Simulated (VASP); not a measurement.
# SrIr2 (Fd-3m) in VASP: relaxation of cell and atoms with PBEsol

Aim: the relaxation of cell and atoms of SrIr2 with PBEsol.

Everything below comes from runs of VASP 6.6.1. Logs are shortened: lines on timing, memory, paths and dates and some standing lists are left out, and cuts for length are marked.

### 1 The cell of the first run

The structure is cubic, space group Fd-3m (No. 227). The conventional cell has a = 7.700 Å, b = 7.700 Å, c = 7.700 Å, α = 90.00°, β = 90.00°, γ = 90.00°. Sr (site symmetry -43m) has 12 Ir at 3.19 Å and 4 Sr at 3.33 Å within 4.2 Å. Ir (site symmetry -3m) has 6 Ir at 2.72 Å and 6 Sr at 3.19 Å within 3.6 Å.

### 2 Relaxation of cell and atoms, PBEsol

Input file INCAR:

```
SYSTEM = SrIr2
PREC = Accurate
ENCUT = 600
EDIFF = 1E-6
ISMEAR = 0
SIGMA = 0.1
LREAL = .FALSE.
LASPH = .TRUE.
NELM = 100
ALGO = Fast
ISIF = 3
LWAVE = .FALSE.
LCHARG = .FALSE.
GGA = PS
IBRION = 2
NSW = 100
EDIFFG = -0.005
```

Input file KPOINTS:

```
regular mesh
0
G
  8 8 8
  0 0 0
```

Input file POSCAR:

```
SrIr2
1.0
    0.0000000000      3.8500000000      3.8500000000
    3.8500000000      0.0000000000      3.8500000000
    3.8500000000      3.8500000000      0.0000000000
Sr Ir
2 4
Direct
    0.0000000000      0.0000000000      0.0000000000
    0.2500000000      0.2500000000      0.2500000000
    0.6250000000      0.6250000000      0.6250000000
    0.1250000000      0.6250000000      0.6250000000
    0.6250000000      0.6250000000      0.1250000000
    0.6250000000      0.1250000000      0.6250000000
```

Potentials or basis: VASP PAW PBE potentials, release 64 (Sr_sv, Ir).

Command:

```bash
cat potpaw_PBE.64/Sr_sv/POTCAR potpaw_PBE.64/Ir/POTCAR > POTCAR
mpirun -np 1 vasp_std > vasp.out
```

OUTCAR:

```text
SYSTEM = SrIr2
   PREC = Accurate
   ENCUT = 600
   EDIFF = 1E-6
   ISMEAR = 0
   LREAL = .FALSE.
   LASPH = .TRUE.
   NELM = 100
   ISIF = 3
   GGA = PS
   IBRION = 2
   NSW = 100
   EDIFFG = -0.005

 ion  position               nearest neighbor table
   1  0.000  0.000  0.000-   3 3.19   5 3.19   6 3.19   3 3.19   4 3.19   5 3.19   3 3.19   4 3.19
                             6 3.19   4 3.19   5 3.19   6 3.19   2 3.33   2 3.33   2 3.33   2 3.33
   2  0.250  0.250  0.250-   4 3.19   5 3.19   6 3.19   3 3.19   4 3.19   6 3.19   3 3.19   4 3.19
                             5 3.19   3 3.19   5 3.19   6 3.19   1 3.33   1 3.33   1 3.33   1 3.33
   3  0.625  0.625  0.625-   4 2.72   5 2.72   6 2.72   5 2.72   6 2.72   4 2.72   1 3.19   2 3.19
                             1 3.19   2 3.19   1 3.19   2 3.19
   4  0.125  0.625  0.625-   3 2.72   5 2.72   6 2.72   3 2.72   5 2.72   6 2.72   2 3.19   1 3.19
                             1 3.19   2 3.19   2 3.19   1 3.19
   5  0.625  0.625  0.125-   3 2.72   3 2.72   4 2.72   6 2.72   6 2.72   4 2.72   1 3.19   2 3.19
                             1 3.19   2 3.19   1 3.19   2 3.19
   6  0.625  0.125  0.625-   3 2.72   5 2.72   3 2.72   4 2.72   5 2.72   4 2.72   2 3.19   1 3.19
                             2 3.19   2 3.19   1 3.19   1 3.19

  LATTYP: Found a face centered cubic cell.
 ALAT       =     7.7000000000

  Lattice vectors:

 A1 = (   0.0000000000,   3.8500000000,   3.8500000000)
 A2 = (   3.8500000000,   0.0000000000,   3.8500000000)
 A3 = (   3.8500000000,   3.8500000000,   0.0000000000)

Analysis of symmetry for initial positions (statically):
=====================================================================
 Subroutine PRICEL returns:
 Original cell was already a primitive cell.

 Routine SETGRP: Setting up the symmetry group for a
 face centered cubic supercell.

 Subroutine GETGRP returns: Found 48 space group operations
 (whereof 24 operations were pure point group operations)
 out of a pool of 48 trial point group operations.

The static configuration has the point symmetry T_d .
 The point group associated with its full space group is O_h .

Analysis of symmetry for dynamics (positions and initial velocities):
=====================================================================
 Subroutine PRICEL returns:
 Original cell was already a primitive cell.

 Routine SETGRP: Setting up the symmetry group for a
 face centered cubic supercell.

 Subroutine GETGRP returns: Found 48 space group operations
 (whereof 24 operations were pure point group operations)
 out of a pool of 48 trial point group operations.

The dynamic configuration has the point symmetry T_d .
 The point group associated with its full space group is O_h .

 Subroutine INISYM returns: Found 48 space group operations
 (whereof 24 operations are pure point group operations),
 and found     1 'primitive' translations

----------------------------------------------------------------------------------------

                                     Primitive cell

  volume of cell :     114.1333

  direct lattice vectors                    reciprocal lattice vectors
     0.000000000  3.850000000  3.850000000    -0.129870130  0.129870130  0.129870130
     3.850000000  0.000000000  3.850000000     0.129870130 -0.129870130  0.129870130
     3.850000000  3.850000000  0.000000000     0.129870130  0.129870130 -0.129870130

  length of vectors
     5.444722215  5.444722215  5.444722215     0.224941663  0.224941663  0.224941663

  position of ions in fractional coordinates (direct lattice)
     0.000000000  0.000000000  0.000000000
     0.250000000  0.250000000  0.250000000
     0.625000000  0.625000000  0.625000000
     0.125000000  0.625000000  0.625000000
     0.625000000  0.625000000  0.125000000
     0.625000000  0.125000000  0.625000000

  ion indices of the primitive-cell ions
   primitive index   ion index
                 1           1
                 2           2
                 3           3
                 4           4
                 5           5
                 6           6

----------------------------------------------------------------------------------------

 KPOINTS: regular mesh

Automatic generation of k-mesh.
 Grid dimensions read from file:
 generate k-points for:    8    8    8

 Generating k-lattice:

  Cartesian coordinates                     Fractional coordinates (reciprocal lattice)
    -0.016233766  0.016233766  0.016233766     0.125000000  0.000000000  0.000000000
     0.016233766 -0.016233766  0.016233766     0.000000000  0.125000000  0.000000000
     0.016233766  0.016233766 -0.016233766     0.000000000  0.000000000  0.125000000

  Length of vectors
     0.028117708  0.028117708  0.028117708

  Shift w.r.t. Gamma in fractional coordinates (k-lattice)
     0.000000000  0.000000000  0.000000000

 Subroutine IBZKPT returns following result:
 ===========================================

 Found     29 irreducible k-points:

 Following reciprocal coordinates:
            Coordinates               Weight
  0.000000  0.000000  0.000000      1.000000
  0.125000  0.000000  0.000000      8.000000
  0.250000  0.000000  0.000000      8.000000
  0.375000  0.000000  0.000000      8.000000
  0.500000  0.000000  0.000000      4.000000
  0.125000  0.125000  0.000000      6.000000
[... 16 lines left out ...]
  0.500000  0.250000  0.125000     48.000000
 -0.375000  0.250000  0.125000     24.000000
 [... further k-points ...]
   k-points           NKPTS =     29   k-points in BZ     NKDIM =     29   number of bands    NBANDS=     33
   number of dos      NEDOS =    301   number of ions     NIONS =      6
   total plane-waves  NPLWV = 110592
   dimension x,y,z NGX =    48 NGY =   48 NGZ =   48
   dimension x,y,z NGXF=    96 NGYF=   96 NGZF=   96
   ions per type =               2   4
   NGX,Y,Z   is equivalent  to a cutoff of  14.66, 14.66, 14.66 a.u.
   NGXF,Y,Z  is equivalent  to a cutoff of  29.31, 29.31, 29.31 a.u.
 SYSTEM =  SrIr2
   PREC   = accura    normal or accurate (medium, high low for compatibility)
   ISTART =      0    job   : 0-new  1-cont  2-samecut
   ICHARG =      2    charge: 1-file 2-atom 10-const
   ISPIN  =      1    spin polarized calculation?
   LNONCOLLINEAR =      F non collinear calculations
   LSORBIT =      F    spin-orbit coupling
   LASPH  =      T    aspherical Exc in radial PAW
   ENCUT  =  600.0 eV  44.10 Ry    6.64 a.u.  10.87 10.87 10.87*2*pi/ulx,y,z
   NELM   =    100;   NELMIN=  2; NELMDL= -5     # of ELM steps
   EDIFF  = 0.1E-05   stopping-criterion for ELM
   LREAL  =      F    real-space projection
   EDIFFG = -.5E-02   stopping-criterion for IOM
   NSW    =    100    number of steps for IOM
   IBRION =      2    ionic relax: 0-MD 1-quasi-New 2-CG
   NFREE  =      1    steps in history (QN), initial steepest desc. (CG)
   ISIF   =      3    stress and relaxation
   ISYM   =      2    0-nonsym 1-usesym 2-fastsym
   POTIM  = 0.5000    time-step for ionic-motion
   TEBEG  =    0.0;   TEEND  =   0.0 temperature during run
   PSTRESS=    0.0 pullay stress
   NELECT =      56.0000    total number of electrons
   NUPDOWN=      -1.0000    fix difference up-down
   EMIN   =  10.00;   EMAX   =-10.00  energy-range for DOS
   EFERMI =   0.00;   METHOD = LEGACY
   ISMEAR =     0;   SIGMA  =   0.10  broadening in eV -4-tet -1-fermi 0-gaus
   EFERMI_NEDOS =   21; number of points for ismear=-14 and -15
   IALGO  =     68    algorithm
   IMIX   =      4    mixing-type and parameters
     AMIX     =   0.40;   BMIX     =  1.00
     AMIX_MAG =   1.60;   BMIX_MAG =  1.00
  volume/ion in A,a.u.               =      19.02       128.37
  Fermi-wavevector in a.u.,A,eV,Ry     =   1.291220  2.440051 22.684287  1.667248
  Thomas-Fermi vector in A             =   2.423003
   LORBIT       =      0    0 simple, 1 ext, 2 COOP (PROOUT), +10 PAW based schemes
   GGA     = PS    functional components
   LHFCALC =     F    Hartree Fock is set to
   AEXX    =    0.0000 exact exchange contribution
   IVDW    =     0    specifies the selected vdW correction
   LEPSILON=     F    determine dielectric tensor
   LRPA    =     F    only Hartree local field effects (RPA)
 conjugate gradient relaxation of ions
 non-spin polarized calculation
 RMM-DIIS sequential band-by-band and
 Gauss-broadening in eV      SIGMA  =   0.10
  energy-cutoff  :      600.00
  volume of cell :      114.13
 maximum number of plane-waves:      3839
 NGX is ok and might be reduce to    48
   NGX = 21   NGY = 21   NGZ = 21

--------------------------------------- Ionic step        1  -------------------------------------------

 number of electron      55.9999998 magnetization

 Free energy of the ion-electron system (eV)
  ---------------------------------------------------
  ext. energy  EPLUGINS =         0.00000000
  ---------------------------------------------------
  free energy    TOTEN  =       -44.33197301 eV

  energy without entropy =      -44.29691737  energy(sigma->0) =      -44.31444519

------------------------ aborting loop because EDIFF is reached ----------------------------------------

  FORCE on cell =-STRESS in cart. coord.  units (eV):
  Direction    XX          YY          ZZ          XY          YZ          ZX
  --------------------------------------------------------------------------------------
  -------------------------------------------------------------------------------------
  Total       -2.2698833     -2.2698833     -2.2698833      0.0000000      0.0000000      0.0000000
  in kB      -31.8641196    -31.8641196    -31.8641196      0.0000000      0.0000000      0.0000000
  external PRESSURE =     -31.8641196 kB  Pullay stress =       0.0000000 kB
[... 65 lines left out ...]
  energy  without entropy=      -44.2473571192  energy(sigma->0) =      -44.26366319

--------------------------------------- Ionic step        3  -------------------------------------------

 number of electron      55.9999999 magnetization

 Free energy of the ion-electron system (eV)
  ---------------------------------------------------
  ext. energy  EPLUGINS =         0.00000000
  ---------------------------------------------------
  free energy    TOTEN  =       -44.35494824 eV

  energy without entropy =      -44.32077197  energy(sigma->0) =      -44.33786010

 E-fermi :   6.0591     XC(G=0): -12.1130

 val. band max:        6.0499452792   @ k =   0.5000   0.1250   0.0000
 cond. band min:       6.0841204177   @ k =   0.5000   0.0000   0.0000
 fundamental gap:      0.0341751384
 Fermi energy:         6.0590997480

 k-point     1 :       0.0000    0.0000    0.0000
  band No.  band energies     occupation
      1     -27.8317      2.00000
      2     -27.5998      2.00000
      3     -10.2866      2.00000
      4     -10.2866      2.00000
      5     -10.2866      2.00000
      6      -9.7072      2.00000
[... 853 lines left out ...]
     32       8.4543      0.00000
     33       9.6877      0.00000

 [... further k-points ...]
[... 5 lines left out ...]
  --------------------------------------------------------------------------------------
  -------------------------------------------------------------------------------------
  Total        0.0014084      0.0014084      0.0014084     -0.0000000      0.0000000      0.0000000
  in kB        0.0201671      0.0201671      0.0201671     -0.0000000      0.0000000      0.0000000
  external PRESSURE =       0.0201671 kB  Pullay stress =       0.0000000 kB
[... 21 lines left out ...]
  FREE ENERGIE OF THE ION-ELECTRON SYSTEM (eV)
  ---------------------------------------------------
  free  energy   TOTEN  =       -44.3549482359 eV

  energy  without entropy=      -44.3207719739  energy(sigma->0) =      -44.33786010

 reached required accuracy - stopping structural energy minimisation
```

Wall time 22 min (1 thread of Intel Xeon 8259CL, shared host); peak memory 0.4 GiB.

What came out:

```
Free energy                           : -44.3549 eV
Relaxed volume                        : 18.65 Å³/atom
Relaxed cell                          : a = 5.409 Å, b = 5.409 Å, c = 5.409 Å, α = 60.00°, β = 60.00°, γ = 60.00°
Space group after relaxing (to 0.1 Å) : Fd-3m (No. 227)
Energy gained by relaxing             : 3.8 meV/atom
Ionic steps                           : 3
Pressure after relaxing               : 0.0 GPa
Band gap on the k mesh                : zero (bands 28 and 29 overlap by 1.02 eV)
```

The path:
| step | energy change (eV) | largest force (eV/Å) | pressure (GPa) | volume (Å³) |
| --- | --- | --- | --- | --- |
| 1 | 0.0000 | 0.0000 | -3.19 | 114.13 |
| 2 | 0.0520 | 0.0000 | 6.42 | 108.00 |
| 3 | -0.0230 | 0.0000 | 0.00 | 111.89 |

Final structure:
```cif
data_structure
_symmetry_space_group_name_H-M 'P 1'
_symmetry_Int_Tables_number 1
_cell_length_a 5.4089
_cell_length_b 5.4089
_cell_length_c 5.4089
_cell_angle_alpha 60.000
_cell_angle_beta 60.000
_cell_angle_gamma 60.000
_cell_volume 111.89
loop_
_atom_site_label
_atom_site_type_symbol
_atom_site_fract_x
_atom_site_fract_y
_atom_site_fract_z
_atom_site_occupancy
Sr1 Sr 0.00000 0.00000 0.00000 1
Sr2 Sr 0.25000 0.25000 0.25000 1
Ir1 Ir 0.62500 0.62500 0.62500 1
Ir2 Ir 0.12500 0.62500 0.62500 1
Ir3 Ir 0.62500 0.62500 0.12500 1
Ir4 Ir 0.62500 0.12500 0.62500 1
```

Levels at points of the mesh, in eV from the Fermi level:
| k point | band 26 | band 27 | band 28 | band 29 | band 30 | band 31 |
| --- | --- | --- | --- | --- | --- | --- |
| (0.00, 0.00, 0.00) | -0.18 | 0.84 | 0.84 | 1.25 | 1.40 | 1.40 |
| (0.50, 0.00, 0.00) | -0.41 | -0.37 | 0.03 | 0.03 | 1.92 | 2.33 |
| (0.50, 0.50, 0.00) | -1.60 | -0.30 | -0.30 | -0.18 | -0.18 | 1.91 |

Caveat: the PAW data sets were made with another functional, which shifts forces and pressure a little; spin-orbit coupling is left out, which moves the levels of the heavy elements.

The gap in the log of VASP goes by the Fermi energy; the results here count the filled bands.